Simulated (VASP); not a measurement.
# RbLuSe2 (R-3m) in VASP: a series of runs

RbLuSe2 is run at these levels: PBEsol; tasks: electric field gradients.

Program: VASP 6.6.1. These are calculated values, not measurements. Logs are shortened: lines on timing, memory, paths and dates and some standing lists are left out, and cuts for length are marked.

## Step 1: The cell of the first run

It takes space group R-3m (No. 166, trigonal). Conventional cell: a = 4.047 Å, b = 4.047 Å, c = 23.614 Å, α = 90.00°, β = 90.00°, γ = 120.00°. Within 4.4 Å of Rb (site symmetry -3m) lie 6 Se at 3.35 Å and 6 Rb at 4.05 Å. Lu (site symmetry -3m) has 6 Se at 2.80 Å within 3.7 Å. Within 3.7 Å of Se (site symmetry 3m) lie 3 Lu at 2.80 Å and 3 Rb at 3.35 Å.

## Step 2: Electric field gradients, PBEsol (equal xx and yy strain of -2 %)

Input file INCAR:

```
PREC = Accurate
ENCUT = 520
EDIFF = 1E-8
ISMEAR = -1
SIGMA = 0.03
LREAL = F
LASPH = T
NELM = 100
ALGO = Normal
ISIF = 2
LWAVE = F
LCHARG = F
GGA = PS
LEFG = T
NBANDS = 31
```

Input file KPOINTS:

```
regular mesh
0
Gamma
  7 7 7
```

Input file POSCAR:

```
RbLuSe2
1.0
    2.0234069968      1.1682145742      7.8713300000
   -2.0234069968      1.1682145742      7.8713300000
    0.0000000000     -2.3364291485      7.8713300000
Rb Lu Se
1 1 2
Direct
    0.0000000000      0.0000000000      0.0000000000
    0.5000000000      0.5000000000      0.5000000000
    0.2317900000      0.2317900000      0.2317900000
    0.7682100000      0.7682100000      0.7682100000
```

Potentials or basis: VASP PAW PBE potentials, release 64 (Rb_sv, Lu, Se).

On the command line:

```sh
cat potpaw_PBE.64/Rb_sv/POTCAR potpaw_PBE.64/Lu/POTCAR potpaw_PBE.64/Se/POTCAR > POTCAR
mpirun -np 1 vasp_std > vasp.out
```

OUTCAR:

```text
PREC = Accurate
   ENCUT = 520
   EDIFF = 1E-8
   ISMEAR = -1
   LREAL = F
   LASPH = T
   NELM = 100
   ISIF = 2
   GGA = PS

 ion  position               nearest neighbor table
   1  0.000  0.000  0.000-   4 3.35   3 3.35   4 3.35   4 3.35   3 3.35   3 3.35   2 4.58   2 4.58
                             2 4.58   2 4.58   2 4.58   2 4.58
   2  0.500  0.500  0.500-   3 2.80   4 2.80   3 2.80   3 2.80   4 2.80   4 2.80   1 4.58   1 4.58
                             1 4.58   1 4.58   1 4.58   1 4.58
   3  0.232  0.232  0.232-   2 2.80   2 2.80   2 2.80   1 3.35   1 3.35   1 3.35
   4  0.768  0.768  0.768-   2 2.80   2 2.80   2 2.80   1 3.35   1 3.35   1 3.35

  LATTYP: Found a trigonal (rhomboedric) cell.
 ALAT       =     8.2107695824
 COS(alpha) =     0.8785412629

  Lattice vectors:

 A1 = (   2.0234069968,   1.1682145742,   7.8713300000)
 A2 = (  -2.0234069968,   1.1682145742,   7.8713300000)
 A3 = (   0.0000000000,  -2.3364291485,   7.8713300000)

Analysis of symmetry for initial positions (statically):
=====================================================================
 Subroutine PRICEL returns:
 Original cell was already a primitive cell.

 Routine SETGRP: Setting up the symmetry group for a
 trigonal (rhombohedral) supercell.

 Subroutine GETGRP returns: Found 12 space group operations
 (whereof 12 operations were pure point group operations)
 out of a pool of 12 trial point group operations.

The static configuration has the point symmetry D_3d.

Analysis of symmetry for dynamics (positions and initial velocities):
=====================================================================
 Subroutine PRICEL returns:
 Original cell was already a primitive cell.

 Routine SETGRP: Setting up the symmetry group for a
 trigonal (rhombohedral) supercell.

 Subroutine GETGRP returns: Found 12 space group operations
 (whereof 12 operations were pure point group operations)
 out of a pool of 12 trial point group operations.

The dynamic configuration has the point symmetry D_3d.

 Subroutine INISYM returns: Found 12 space group operations
 (whereof 12 operations are pure point group operations),
 and found     1 'primitive' translations

----------------------------------------------------------------------------------------

                                     Primitive cell

  volume of cell :     111.6362

  direct lattice vectors                    reciprocal lattice vectors
     2.023406997  1.168214574  7.871330000     0.247107972  0.142667854  0.042347778
    -2.023406997  1.168214574  7.871330000    -0.247107972  0.142667854  0.042347778
     0.000000000 -2.336429149  7.871330000     0.000000000 -0.285335709  0.042347778

  length of vectors
     8.210769582  8.210769582  8.210769582     0.288461091  0.288461091  0.288461091

  position of ions in fractional coordinates (direct lattice)
     0.000000000  0.000000000  0.000000000
     0.500000000  0.500000000  0.500000000
     0.231790000  0.231790000  0.231790000
     0.768210000  0.768210000  0.768210000

  ion indices of the primitive-cell ions
   primitive index   ion index
                 1           1
                 2           2
                 3           3
                 4           4

----------------------------------------------------------------------------------------

 KPOINTS: regular mesh

Automatic generation of k-mesh.
 Grid dimensions read from file:
 generate k-points for:    7    7    7

 Generating k-lattice:

  Cartesian coordinates                     Fractional coordinates (reciprocal lattice)
     0.035301139  0.020381122  0.006049683     0.142857143 -0.000000000  0.000000000
    -0.035301139  0.020381122  0.006049683    -0.000000000  0.142857143  0.000000000
     0.000000000 -0.040762244  0.006049683     0.000000000  0.000000000  0.142857143

  Length of vectors
     0.041208727  0.041208727  0.041208727

  Shift w.r.t. Gamma in fractional coordinates (k-lattice)
     0.000000000  0.000000000  0.000000000

 Subroutine IBZKPT returns following result:
 ===========================================

 Found     44 irreducible k-points:

 Following reciprocal coordinates:
            Coordinates               Weight
  0.000000  0.000000  0.000000      1.000000
  0.142857 -0.000000  0.000000      6.000000
  0.285714 -0.000000  0.000000      6.000000
  0.428571  0.000000  0.000000      6.000000
  0.142857  0.142857  0.000000      6.000000
  0.285714  0.142857  0.000000     12.000000
[... 16 lines left out ...]
  0.285714  0.285714  0.142857      6.000000
  0.428571  0.285714  0.142857     12.000000
 [... further k-points ...]
   k-points           NKPTS =     44   k-points in BZ     NKDIM =     44   number of bands    NBANDS=     31
   number of dos      NEDOS =    301   number of ions     NIONS =      4
   total plane-waves  NPLWV = 262144
   dimension x,y,z NGX =    64 NGY =   64 NGZ =   64
   dimension x,y,z NGXF=   128 NGYF=  128 NGZF=  128
   ions per type =               1   1   2
   NGX,Y,Z   is equivalent  to a cutoff of  12.96, 12.96, 12.96 a.u.
   NGXF,Y,Z  is equivalent  to a cutoff of  25.92, 25.92, 25.92 a.u.
 SYSTEM =  unknown system
   PREC   = accura    normal or accurate (medium, high low for compatibility)
   ISTART =      0    job   : 0-new  1-cont  2-samecut
   ICHARG =      2    charge: 1-file 2-atom 10-const
   ISPIN  =      1    spin polarized calculation?
   LNONCOLLINEAR =      F non collinear calculations
   LSORBIT =      F    spin-orbit coupling
   LASPH  =      T    aspherical Exc in radial PAW
   ENCUT  =  520.0 eV  38.22 Ry    6.18 a.u.  15.27 15.27 15.27*2*pi/ulx,y,z
   NELM   =    100;   NELMIN=  2; NELMDL= -5     # of ELM steps
   EDIFF  = 0.1E-07   stopping-criterion for ELM
   LREAL  =      F    real-space projection
   EDIFFG = 0.1E-06   stopping-criterion for IOM
   NSW    =      0    number of steps for IOM
   IBRION =     -1    ionic relax: 0-MD 1-quasi-New 2-CG
   NFREE  =      0    steps in history (QN), initial steepest desc. (CG)
   ISIF   =      2    stress and relaxation
   ISYM   =      2    0-nonsym 1-usesym 2-fastsym
   POTIM  = 0.5000    time-step for ionic-motion
   TEBEG  =    0.0;   TEEND  =   0.0 temperature during run
   PSTRESS=    0.0 pullay stress
   NELECT =      46.0000    total number of electrons
   NUPDOWN=      -1.0000    fix difference up-down
   EMIN   =  10.00;   EMAX   =-10.00  energy-range for DOS
   EFERMI =   0.00;   METHOD = LEGACY
   ISMEAR =    -1;   SIGMA  =   0.03  broadening in eV -4-tet -1-fermi 0-gaus
   EFERMI_NEDOS =   21; number of points for ismear=-14 and -15
   IALGO  =     38    algorithm
   IMIX   =      4    mixing-type and parameters
     AMIX     =   0.40;   BMIX     =  1.00
     AMIX_MAG =   1.60;   BMIX_MAG =  1.00
  volume/ion in A,a.u.               =      27.91       188.34
  Fermi-wavevector in a.u.,A,eV,Ry     =   1.218220  2.302102 20.191859  1.484060
  Thomas-Fermi vector in A             =   2.353514
   LORBIT       =      0    0 simple, 1 ext, 2 COOP (PROOUT), +10 PAW based schemes
   GGA     = PS    functional components
   LHFCALC =     F    Hartree Fock is set to
   AEXX    =    0.0000 exact exchange contribution
   IVDW    =     0    specifies the selected vdW correction
   LEPSILON=     F    determine dielectric tensor
   LRPA    =     F    only Hartree local field effects (RPA)
 non-spin polarized calculation
  energy-cutoff  :      520.00
  volume of cell :      111.64
 maximum number of plane-waves:      3029
 NGX is ok and might be reduce to    64
   NGX = 31   NGY = 31   NGZ = 31

 number of electron      45.9999998 magnetization

 Free energy of the ion-electron system (eV)
  ---------------------------------------------------
  ext. energy  EPLUGINS =         0.00000000
  ---------------------------------------------------
  free energy    TOTEN  =       -20.39706258 eV

  energy without entropy =      -20.39706258  energy(sigma->0) =      -20.39706258

 E-fermi :   2.5779     XC(G=0):  -9.4262

 val. band max:        1.8496815484   @ k =   0.0000   0.0000   0.0000
 cond. band min:       3.5453549933   @ k =  -0.4286  -0.4286   0.1429
 fundamental gap:      1.6956734448
 Fermi energy:         2.5778708219

 k-point     1 :       0.0000    0.0000    0.0000
  band No.  band energies     occupation
      1     -53.6439      2.00000
      2     -24.5492      2.00000
      3     -24.3608      2.00000
      4     -24.2861      2.00000
      5     -24.2861      2.00000
      6     -10.5109      2.00000
[... 23 lines left out ...]
     30       6.9795      0.00000
     31       7.6568      0.00000

 k-point     2 :       0.1429   -0.0000    0.0000
  band No.  band energies     occupation
      1     -53.6435      2.00000
      2     -24.5394      2.00000
      3     -24.3564      2.00000
      4     -24.3058      2.00000
      5     -24.2903      2.00000
      6     -10.4007      2.00000
[... 23 lines left out ...]
     30       7.4439      0.00000
     31       8.3410      0.00000

 k-point     3 :       0.2857   -0.0000    0.0000
  band No.  band energies     occupation
      1     -53.6425      2.00000
      2     -24.5174      2.00000
      3     -24.3516      2.00000
      4     -24.3443      2.00000
      5     -24.2998      2.00000
      6     -10.1461      2.00000
[... 23 lines left out ...]
     30       7.6193      0.00000
     31       8.1271      0.00000

 k-point     4 :       0.4286    0.0000    0.0000
  band No.  band energies     occupation
      1     -53.6418      2.00000
      2     -24.4997      2.00000
      3     -24.3847      2.00000
      4     -24.3378      2.00000
      5     -24.3075      2.00000
      6     -10.0617      2.00000
[... 635 lines left out ...]
     30       7.8152      0.00000
     31       8.1471      0.00000

 k-point    23 :       0.2857    0.2857    0.1429
  band No.  band energies     occupation
      1     -53.6435      2.00000
      2     -24.5399      2.00000
      3     -24.3559      2.00000
      4     -24.3058      2.00000
      5     -24.2903      2.00000
      6     -10.5067      2.00000
[... 23 lines left out ...]
     30       7.5514      0.00000
     31       8.1207      0.00000

 k-point    24 :       0.4286    0.2857    0.1429
  band No.  band energies     occupation
      1     -53.6428      2.00000
      2     -24.5238      2.00000
      3     -24.3489      2.00000
      4     -24.3347      2.00000
      5     -24.3000      2.00000
      6     -10.2873      2.00000
[... 23 lines left out ...]
     30       7.4788      0.00000
     31       8.1482      0.00000

 [... further k-points ...]

------------------------ aborting loop because EDIFF is reached ----------------------------------------

  FORCE on cell =-STRESS in cart. coord.  units (eV):
  Direction    XX          YY          ZZ          XY          YZ          ZX
  --------------------------------------------------------------------------------------
  -------------------------------------------------------------------------------------
  Total        0.8936468      0.8936468      0.3586396      0.0000000     -0.0000000      0.0000000
  in kB       12.8254103     12.8254103      5.1471115      0.0000000     -0.0000000      0.0000000
  external PRESSURE =      10.2659774 kB  Pullay stress =       0.0000000 kB

 VOLUME and BASIS-vectors are now :
 -----------------------------------------------------------------------------
  energy-cutoff  :      520.00
  volume of cell :      111.64
      direct lattice vectors                 reciprocal lattice vectors
     2.023406997  1.168214574  7.871330000     0.247107972  0.142667854  0.042347778
    -2.023406997  1.168214574  7.871330000    -0.247107972  0.142667854  0.042347778
     0.000000000 -2.336429149  7.871330000     0.000000000 -0.285335709  0.042347778

 POSITION                                       TOTAL-FORCE (eV/Angst)
 -----------------------------------------------------------------------------------
      0.00000      0.00000      0.00000         0.000000     -0.000000      0.000000
      0.00000     -0.00000     11.80700        -0.000000     -0.000000      0.000000
      0.00000     -0.00000      5.47349         0.000000     -0.000000      0.035673
      0.00000     -0.00000     18.14050         0.000000      0.000000     -0.035673
 -----------------------------------------------------------------------------------
    total drift:                               -0.000000      0.000000     -0.000000

  FREE ENERGIE OF THE ION-ELECTRON SYSTEM (eV)
  ---------------------------------------------------
  free  energy   TOTEN  =       -20.3970625841 eV

  energy  without entropy=      -20.3970625841  energy(sigma->0) =      -20.39706258

 Electric field gradients (V/A^2)
---------------------------------------------------------------------
 ion       V_xx      V_yy      V_zz      V_xy      V_xz      V_yz
---------------------------------------------------------------------
   1      24.869    24.869   -49.738     0.000    -0.000     0.000
   2      -3.940    -3.940     7.881     0.000     0.000     0.000
   3      -0.293    -0.293     0.586    -0.000    -0.000     0.000
   4      -0.293    -0.293     0.586     0.000     0.000     0.000
---------------------------------------------------------------------

 Electric field gradients after diagonalization (V/A^2)
 (convention: |V_zz| > |V_xx| > |V_yy|)
----------------------------------------------------------------------
 ion       V_xx      V_yy      V_zz     asymmetry (V_yy - V_xx)/ V_zz
----------------------------------------------------------------------
   1      24.869    24.869   -49.738       0.000
   2      -3.940    -3.940     7.881       0.000
   3      -0.293    -0.293     0.586       0.000
   4      -0.293    -0.293     0.586       0.000
----------------------------------------------------------------------

           NMR quadrupolar parameters

 Cq : quadrupolar parameter    Cq=e*Q*V_zz/h
 eta: asymmetry parameters     (V_yy - V_xx)/ V_zz
 Q  : nuclear electric quadrupole moment in mb (millibarn)
----------------------------------------------------------------------
 ion       Cq(MHz)       eta       Q (mb)
----------------------------------------------------------------------
   1      -0.120       0.000       1.000
   2       0.019       0.000       1.000
   3       0.001       0.000       1.000
   4       0.001       0.000       1.000
----------------------------------------------------------------------
```

Wall time 10 min (1 thread of Intel Xeon Platinum 8488C (Sapphire Rapids), shared host); peak memory 0.66 GiB.

Results:

```yaml
Free_energy: -20.3971 eV
Pressure: 1.0 GPa
Largest_force: 0.036 eV/Å
Band_gap_on_the_k_mesh: 1.70 eV (least direct gap 2.44 eV)
Largest_electric_field_gradient_by_atom: Rb -49.7; Lu +7.9; Se +0.6 V/Å²
```

Forces on the atoms (eV/Å):
```
Rb   0.000  0.000  0.000
Lu   0.000  0.000  0.000
Se   0.000  0.000  0.036
Se   0.000  0.000 -0.036
```

Levels at points of the mesh, in eV from the valence-band top:
| k point | band 20 | band 21 | band 22 | band 23 | band 24 | band 25 | band 26 | band 27 |
| --- | --- | --- | --- | --- | --- | --- | --- | --- |
| (0.00, 0.00, 0.00) | -1.77 | -0.47 | 0.00 | 0.00 | 2.44 | 3.03 | 3.14 | 3.14 |

Electric field gradients, principal values (V/Å²):
```tsv
atom	least	middle	greatest (by size)
1 Rb	24.869	24.869	-49.738
2 Lu	-3.940	-3.940	7.881
3 Se	-0.293	-0.293	0.586
4 Se	-0.293	-0.293	0.586
```

Caveat: the cell differs from its parent crystal (equal xx and yy strain of -2 %); without QUAD_EFG the Cq values of the log hold for a quadrupole moment of 1 mb, not for the nuclei; the PAW data sets were made with another functional, which shifts forces and pressure a little; spin-orbit coupling is left out, which moves the levels of the heavy elements. A k mesh can miss the band edges.

(Continued in part 2 of 2.)
